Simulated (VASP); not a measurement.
# MnO (P6_3mc) in VASP: single point with RPBE+U

Aim: the single point of MnO with RPBE+U.

Everything below comes from runs of VASP 6.6.1. Logs are shortened: lines on timing, memory, paths and dates and some standing lists are left out, and cuts for length are marked.

### Step 1. The cell of the first run

Symmetry: P6_3mc, No. 186, hexagonal system. The conventional cell has a = 3.372 Å, b = 3.372 Å, c = 5.386 Å, α = 90.00°, β = 90.00°, γ = 120.00°. Within 2.6 Å of Mn (site symmetry 3m) lie 4 O at 1.96 to 2.08 Å. O (site symmetry 3m) has 4 Mn at 1.96 to 2.08 Å within 2.6 Å.

### Step 2. Single point, RPBE+U, collinear spin, ferromagnetic start

The input, INCAR:

```
PREC = Accurate ; ENCUT = 520
EDIFF = 1E-6 ; ISMEAR = -1
SIGMA = 0.05 ; LREAL = False
LASPH = True ; NELM = 150
ALGO = Normal ; ISIF = 2
LWAVE = False ; LCHARG = False
ISPIN = 2 ; MAGMOM = 4.36 4.36 4.36 4.36 0.13 0.13 0.13 0.13
LORBIT = 11 ; LMAXMIX = 4
LDAU = True ; LDAUTYPE = 2
LDAUL = 2 -1 ; LDAUU = 4 0
LDAUJ = 0 0 ; LDAUPRINT = 1
GGA = RP ; NBANDS = 52
KPAR = 4
```

The input, KPOINTS:

```
regular mesh
0
Gamma
  10 5 10
```

The input, POSCAR:

```
MnO
1.0
   -3.3717000000      0.0000000000      0.0000000000
    0.0000000000      5.8399557080      0.0000000000
    1.6858500000     -2.9199778540     -5.3855000000
Mn O
4 4
Direct
    0.9945200000      0.3278533340      0.9890400000
    0.4945200000      0.8278533330      0.9890400000
    0.2445200000      0.9111866670      0.4890400000
    0.7445200000      0.4111866670      0.4890400000
    0.8122650000      0.1455983330      0.6245300000
    0.3122650000      0.6455983340      0.6245300000
    0.0622650000      0.7289316660      0.1245300000
    0.5622650000      0.2289316670      0.1245300000
```

Potentials or basis: VASP PAW PBE potentials, release 64 (Mn_pv, O).

Command:

```
$ cat potpaw_PBE.64/Mn_pv/POTCAR potpaw_PBE.64/O/POTCAR > POTCAR
$ mpirun -np 4 vasp_std > vasp.out
```

OUTCAR:

```text
PREC = Accurate
   ENCUT = 520
   EDIFF = 1E-6
   ISMEAR = -1
   LREAL = False
   LASPH = True
   NELM = 150
   ISIF = 2
   ISPIN = 2
   LORBIT = 11
   GGA = RP

 ion  position               nearest neighbor table
   1  0.995  0.328  0.989-   5 1.96   7 2.08   8 2.08   8 2.08
   2  0.495  0.828  0.989-   6 1.96   7 2.08   7 2.08   8 2.08
   3  0.245  0.911  0.489-   7 1.96   5 2.08   5 2.08   6 2.08
   4  0.745  0.411  0.489-   8 1.96   6 2.08   6 2.08   5 2.08
   5  0.812  0.146  0.625-   1 1.96   3 2.08   3 2.08   4 2.08
   6  0.312  0.646  0.625-   2 1.96   3 2.08   4 2.08   4 2.08
   7  0.062  0.729  0.125-   3 1.96   1 2.08   2 2.08   2 2.08
   8  0.562  0.229  0.125-   4 1.96   1 2.08   1 2.08   2 2.08

  LATTYP: Found a body centered orthorhombic cell.
 ALAT       =     3.3717000000
 B/A-ratio  =     1.7320508076
 C/A-ratio  =     3.1945309488

  Lattice vectors:

 A1 = (  -1.6858500000,   2.9199778540,   5.3855000000)
 A2 = (   1.6858500000,  -2.9199778540,   5.3855000000)
 A3 = (   1.6858500000,   2.9199778540,  -5.3855000000)

Analysis of symmetry for initial positions (statically):
=====================================================================
 Subroutine PRICEL returns following result:

  LATTYP: Found a hexagonal cell.
 ALAT       =     3.3717000000
 C/A-ratio  =     1.5972654744
[... 12 lines left out ...]
 Subroutine GETGRP returns: Found  4 space group operations
 (whereof  2 operations were pure point group operations)
 out of a pool of  8 trial point group operations.

The static configuration has the point symmetry C_1h.
 The point group associated with its full space group is C_2v.

Analysis of symmetry for dynamics (positions and initial velocities):
=====================================================================
 Subroutine PRICEL returns following result:

  LATTYP: Found a hexagonal cell.
 ALAT       =     3.3717000000
 C/A-ratio  =     1.5972654744
[... 12 lines left out ...]
 Subroutine GETGRP returns: Found  4 space group operations
 (whereof  2 operations were pure point group operations)
 out of a pool of  8 trial point group operations.

The dynamic configuration has the point symmetry C_1h.
 The point group associated with its full space group is C_2v.

Analysis of structural, dynamic, and magnetic symmetry:
=====================================================================
 Subroutine PRICEL returns following result:

  LATTYP: Found a hexagonal cell.
 ALAT       =     3.3717000000
 C/A-ratio  =     1.5972654744
[... 12 lines left out ...]
 Subroutine GETGRP returns: Found  4 space group operations
 (whereof  2 operations were pure point group operations)
 out of a pool of  8 trial point group operations.

The overall configuration has the point symmetry C_1h.
 The point group associated with its full space group is C_2v.

 Subroutine INISYM returns: Found  4 space group operations
 (whereof  2 operations are pure point group operations),
 and found     2 'primitive' translations

----------------------------------------------------------------------------------------

                                     Primitive cell

  volume of cell :      53.0218

  direct lattice vectors                    reciprocal lattice vectors
     3.371700000  0.000000012  0.000000000     0.296586292 -0.171234175  0.000000000
    -1.685850000 -2.919977860  0.000000000     0.000000001 -0.342468351  0.000000000
     0.000000000 -0.000000006 -5.385500000     0.000000000  0.000000000 -0.185683781

  length of vectors
     3.371700000  3.371700005  5.385500000     0.342468351  0.342468351  0.185683781

  position of ions in fractional coordinates (direct lattice)
     0.666666664  0.333333328  0.989040000
     0.333333332  0.666666663  0.489040000
     0.666666665  0.333333331  0.624530000
     0.333333334  0.666666668  0.124530000

  ion indices of the primitive-cell ions
   primitive index   ion index
                 1           1
                 2           4
                 3           5
                 4           7

----------------------------------------------------------------------------------------

 KPOINTS: regular mesh

Automatic generation of k-mesh.
 Grid dimensions read from file:
 generate k-points for:   10    5   10

 Generating k-lattice:

  Cartesian coordinates                     Fractional coordinates (reciprocal lattice)
[... 44 lines left out ...]
   total plane-waves  NPLWV =  64512
   dimension x,y,z NGX =    28 NGY =   48 NGZ =   48
   dimension x,y,z NGXF=    56 NGYF=   96 NGZF=   96
   ions per type =               4   4
   NGX,Y,Z   is equivalent  to a cutoff of  13.81, 13.66, 12.56 a.u.
   NGXF,Y,Z  is equivalent  to a cutoff of  27.61, 27.33, 25.12 a.u.
 SYSTEM =  unknown system
   PREC   = accura    normal or accurate (medium, high low for compatibility)
   ISTART =      0    job   : 0-new  1-cont  2-samecut
   ICHARG =      2    charge: 1-file 2-atom 10-const
   ISPIN  =      2    spin polarized calculation?
   LNONCOLLINEAR =      F non collinear calculations
   LSORBIT =      F    spin-orbit coupling
   LASPH  =      T    aspherical Exc in radial PAW
   ENCUT  =  520.0 eV  38.22 Ry    6.18 a.u.   6.27 10.86 11.81*2*pi/ulx,y,z
   NELM   =    150;   NELMIN=  2; NELMDL= -5     # of ELM steps
   EDIFF  = 0.1E-05   stopping-criterion for ELM
   LREAL  =      F    real-space projection
   EDIFFG = 0.1E-04   stopping-criterion for IOM
   NSW    =      0    number of steps for IOM
   IBRION =     -1    ionic relax: 0-MD 1-quasi-New 2-CG
   NFREE  =      0    steps in history (QN), initial steepest desc. (CG)
   ISIF   =      2    stress and relaxation
   ISYM   =      2    0-nonsym 1-usesym 2-fastsym
   POTIM  = 0.5000    time-step for ionic-motion
   TEBEG  =    0.0;   TEEND  =   0.0 temperature during run
   PSTRESS=    0.0 pullay stress
   NELECT =      76.0000    total number of electrons
   NUPDOWN=      -1.0000    fix difference up-down
   EMIN   =  10.00;   EMAX   =-10.00  energy-range for DOS
   EFERMI =   0.00;   METHOD = LEGACY
   ISMEAR =    -1;   SIGMA  =   0.05  broadening in eV -4-tet -1-fermi 0-gaus
   EFERMI_NEDOS =   21; number of points for ismear=-14 and -15
   IALGO  =     38    algorithm
   IMIX   =      4    mixing-type and parameters
     AMIX     =   0.40;   BMIX     =  1.00
     AMIX_MAG =   1.60;   BMIX_MAG =  1.00
  volume/ion in A,a.u.               =      13.26        89.45
  Fermi-wavevector in a.u.,A,eV,Ry     =   1.465046  2.768535 29.202988  2.146359
  Thomas-Fermi vector in A             =   2.580949
   LORBIT       =     11    0 simple, 1 ext, 2 COOP (PROOUT), +10 PAW based schemes
 LDA+U is selected, type is set to LDAUTYPE =  2
   angular momentum for each species LDAUL =     2   -1
   U (eV)           for each species LDAUU =   4.0  0.0
   J (eV)           for each species LDAUJ =   0.0  0.0
   GGA     = RP    functional components
   LHFCALC =     F    Hartree Fock is set to
   AEXX    =    0.0000 exact exchange contribution
   IVDW    =     0    specifies the selected vdW correction
   LEPSILON=     F    determine dielectric tensor
   LRPA    =     F    only Hartree local field effects (RPA)
 spin polarized calculation
  energy-cutoff  :      520.00
  volume of cell :      106.04
 maximum number of plane-waves:      2880
 NGX is ok and might be reduce to    28
   NGX = 13   NGY = 21   NGZ = 23

atom =   1  type =  1  l = 2

 onsite density matrix

spin component  1
[... 116 lines left out ...]
  o =  0.0223  v =  0.0000  0.0000  0.0000  0.0000  0.0000  0.6504  0.0000  0.0000  0.7596  0.0000      0.0000  0.0000  0.0000  0.0000  0.0000  0.0000  0.0000  0.0000  0.0000  0.0000
  o =  0.0223  v =  0.0000  0.0000  0.0000  0.0000  0.0000  0.0000 -0.7596  0.0000  0.0000 -0.6504      0.0000  0.0000  0.0000  0.0000  0.0000  0.0000  0.0000  0.0000  0.0000  0.0000
  o =  0.0582  v =  0.0000  0.0000  0.0000  0.0000  0.0000  0.7596 -0.0000 -0.0000 -0.6504  0.0000      0.0000  0.0000  0.0000  0.0000  0.0000  0.0000  0.0000  0.0000  0.0000  0.0000
  o =  0.0582  v =  0.0000  0.0000  0.0000  0.0000  0.0000 -0.0000 -0.6504 -0.0000  0.0000  0.7596      0.0000  0.0000  0.0000  0.0000  0.0000  0.0000  0.0000  0.0000  0.0000  0.0000
  o =  0.0730  v =  0.0000  0.0000  0.0000  0.0000  0.0000  0.0000  0.0000 -1.0000 -0.0000 -0.0000      0.0000  0.0000  0.0000  0.0000  0.0000  0.0000  0.0000  0.0000  0.0000  0.0000
  o =  0.9463  v =  0.8384 -0.0000  0.0000  0.5451 -0.0000  0.0000  0.0000  0.0000  0.0000  0.0000      0.0000  0.0000  0.0000  0.0000  0.0000  0.0000  0.0000  0.0000  0.0000  0.0000
  o =  0.9463  v = -0.0000 -0.5465  0.0005 -0.0000 -0.8375  0.0000  0.0000  0.0000  0.0000  0.0000      0.0000  0.0000  0.0000  0.0000  0.0000  0.0000  0.0000  0.0000  0.0000  0.0000
  o =  0.9496  v =  0.0000  0.0000  1.0000  0.0000  0.0006  0.0000  0.0000  0.0000  0.0000  0.0000      0.0000  0.0000  0.0000  0.0000  0.0000  0.0000  0.0000  0.0000  0.0000  0.0000
  o =  0.9521  v =  0.5451  0.0000  0.0000 -0.8384 -0.0000  0.0000  0.0000  0.0000  0.0000  0.0000      0.0000  0.0000  0.0000  0.0000  0.0000  0.0000  0.0000  0.0000  0.0000  0.0000
  o =  0.9521  v =  0.0000 -0.8375 -0.0003 -0.0000  0.5465  0.0000  0.0000  0.0000  0.0000  0.0000      0.0000  0.0000  0.0000  0.0000  0.0000  0.0000  0.0000  0.0000  0.0000  0.0000

 number of electron      76.0000024 magnetization      20.0000479

 Free energy of the ion-electron system (eV)
  ---------------------------------------------------
  ext. energy  EPLUGINS =         0.00000000
  ---------------------------------------------------
  free energy    TOTEN  =       -58.67984573 eV

  energy without entropy =      -58.67915494  energy(sigma->0) =      -58.67950033

 E-fermi :   5.4529     XC(G=0): -10.2736

 val. band max:        5.4280861968   @ k =   0.0000   0.0000   0.0000
 cond. band min:       5.5512419340   @ k =   0.0000   0.0000   0.1000
 fundamental gap:      0.1231557372
 Fermi energy:         5.4528587962

 spin component 1

 k-point     1 :       0.0000    0.0000    0.0000
  band No.  band energies     occupation
      1     -44.5449      1.00000
      2     -44.5449      1.00000
      3     -44.5255      1.00000
      4     -44.5255      1.00000
      5     -44.5230      1.00000
      6     -44.5230      1.00000
[... 2537 lines left out ...]
     49      11.0657      0.00000
     50      12.0476      0.00000

 [... further k-points ...]

 [bands above 50 left out]

------------------------ aborting loop because EDIFF is reached ----------------------------------------

  FORCE on cell =-STRESS in cart. coord.  units (eV):
  Direction    XX          YY          ZZ          XY          YZ          ZX
  --------------------------------------------------------------------------------------
  -------------------------------------------------------------------------------------
  Total        7.5720180      7.5779272     14.5632208      0.0000000      0.0000000      0.0000000
  in kB      114.4030787    114.4923590    220.0308151      0.0000000      0.0000000      0.0000000
  external PRESSURE =     149.6420843 kB  Pullay stress =       0.0000000 kB

 VOLUME and BASIS-vectors are now :
 -----------------------------------------------------------------------------
  energy-cutoff  :      520.00
  volume of cell :      106.04
      direct lattice vectors                 reciprocal lattice vectors
    -3.371700000  0.000000000  0.000000000    -0.296586292  0.000000000 -0.092841890
     0.000000000  5.839955708  0.000000000     0.000000000  0.171234175 -0.092841890
     1.685850000 -2.919977854 -5.385500000     0.000000000  0.000000000 -0.185683781

 POSITION                                       TOTAL-FORCE (eV/Angst)
 -----------------------------------------------------------------------------------
     -1.68585     -0.97333     -5.32647        -0.000000     -0.000074     -0.927297
      0.00000      1.94665     -5.32647        -0.000000     -0.000074     -0.927297
      0.00000      3.89330     -2.63372        -0.000000      0.000074     -0.927297
     -1.68585      0.97333     -2.63372        -0.000000      0.000074     -0.927297
     -1.68585     -0.97333     -3.36341         0.000000     -0.000053      0.927297
      0.00000      1.94665     -3.36341         0.000000     -0.000053      0.927297
      0.00000      3.89330     -0.67066         0.000000      0.000053      0.927297
     -1.68585      0.97333     -0.67066         0.000000      0.000053      0.927297
 -----------------------------------------------------------------------------------
    total drift:                               -0.000043      0.000034     -0.000063

  FREE ENERGIE OF THE ION-ELECTRON SYSTEM (eV)
  ---------------------------------------------------
  free  energy   TOTEN  =       -58.6798457261 eV

  energy  without entropy=      -58.6791549415  energy(sigma->0) =      -58.67950033

 total charge

# of ion       s       p       d       tot
------------------------------------------
    1        0.241   6.232   4.959  11.432
    2        0.241   6.232   4.959  11.432
    3        0.241   6.232   4.959  11.432
    4        0.241   6.232   4.959  11.432
    5        1.557   3.500   0.000   5.057
    6        1.557   3.500   0.000   5.057
    7        1.557   3.500   0.000   5.057
    8        1.557   3.500   0.000   5.057
--------------------------------------------------
tot          7.193  38.926  19.837  65.956

 magnetization (x)

# of ion       s       p       d       tot
------------------------------------------
    1        0.036   0.058   4.503   4.598
    2        0.036   0.058   4.503   4.598
    3        0.036   0.058   4.503   4.598
    4        0.036   0.058   4.503   4.598
    5        0.013   0.091   0.000   0.104
    6        0.013   0.091   0.000   0.104
    7        0.013   0.091   0.000   0.104
    8        0.013   0.091   0.000   0.104
--------------------------------------------------
tot          0.198   0.596  18.013  18.807
```

It took 5.1 min on 4 MPI ranks of Intel Xeon Platinum 8259CL at 2.50GHz (Skylake/Cascade Lake), shared host; peak memory 0.75 GiB.

Results:

- Free energy: -58.6798 eV
- Pressure: 15.0 GPa
- Largest force: 0.927 eV/Å
- Band gap on the k mesh: 0.13 eV
- Net moment: 20.00 μB per cell
- Site moments: Mn +4.60; O +0.10 μB
- Valence electrons inside the program's atomic spheres: Mn 11.43; O 5.06

Forces in eV/Å, atoms in the order of the input:
```
Mn   0.000  0.000 -0.927
Mn   0.000  0.000 -0.927
Mn   0.000  0.000 -0.927
Mn   0.000  0.000 -0.927
O    0.000  0.000  0.927
O    0.000  0.000  0.927
O    0.000  0.000  0.927
O    0.000  0.000  0.927
```

Stress tensor (GPa, compression positive):
```
11.44  0.00  0.00
 0.00 11.45  0.00
 0.00  0.00 22.00
```

Levels at points of the mesh, in eV from the valence-band top:
Spin up:
| k point | band 44 | band 45 | band 46 | band 47 | band 48 | band 49 | band 50 | band 51 | band 52 |
| --- | --- | --- | --- | --- | --- | --- | --- | --- | --- |
| (0.00, 0.00, 0.00) | -1.08 | -1.08 | -0.55 | -0.01 | -0.01 | 0.13 | 4.63 | 4.63 | 4.65 |
| (0.50, 0.00, 0.00) | -2.10 | -1.18 | -1.18 | -0.98 | -0.98 | 4.53 | 4.53 | 5.93 | 5.93 |
| (0.00, 0.00, 0.50) | -0.74 | -0.55 | -0.55 | -0.55 | -0.55 | 2.11 | 2.11 | 4.81 | 5.14 |
Spin down:
| k point | band 24 | band 25 | band 26 | band 27 | band 28 | band 29 | band 30 | band 31 | band 32 | band 33 |
| --- | --- | --- | --- | --- | --- | --- | --- | --- | --- | --- |
| (0.00, 0.00, 0.00) | -3.72 | -3.70 | -3.70 | -3.61 | -3.61 | 0.87 | 3.03 | 3.03 | 3.37 | 3.67 |
| (0.50, 0.00, 0.00) | -4.20 | -3.82 | -3.82 | -3.63 | -3.63 | 2.73 | 2.73 | 2.92 | 2.92 | 3.70 |
| (0.00, 0.00, 0.50) | -3.68 | -3.67 | -3.67 | -3.67 | -3.67 | 2.54 | 2.75 | 2.75 | 2.78 | 3.50 |

Eigenvalues of the final occupation matrices:
```tsv
site	spin	trace	eigenvalues
site 1 d	1	4.75	0.95 0.95 0.95 0.95 0.95
site 1 d	2	0.23	0.02 0.02 0.06 0.06 0.07
site 2 d	1	4.75	0.95 0.95 0.95 0.95 0.95
site 2 d	2	0.23	0.02 0.02 0.06 0.06 0.07
site 3 d	1	4.75	0.95 0.95 0.95 0.95 0.95
site 3 d	2	0.23	0.02 0.02 0.06 0.06 0.07
site 4 d	1	4.75	0.95 0.95 0.95 0.95 0.95
site 4 d	2	0.23	0.02 0.02 0.06 0.06 0.07
```

Caveat: the stress differs along the axes, from 11 to 22 GPa; the smearing spreads over this small gap; the PAW data sets were made with another functional, which shifts forces and pressure a little; the run started ferromagnetic, and an antiferromagnetic order may lie lower in energy. A k mesh can miss the band edges.
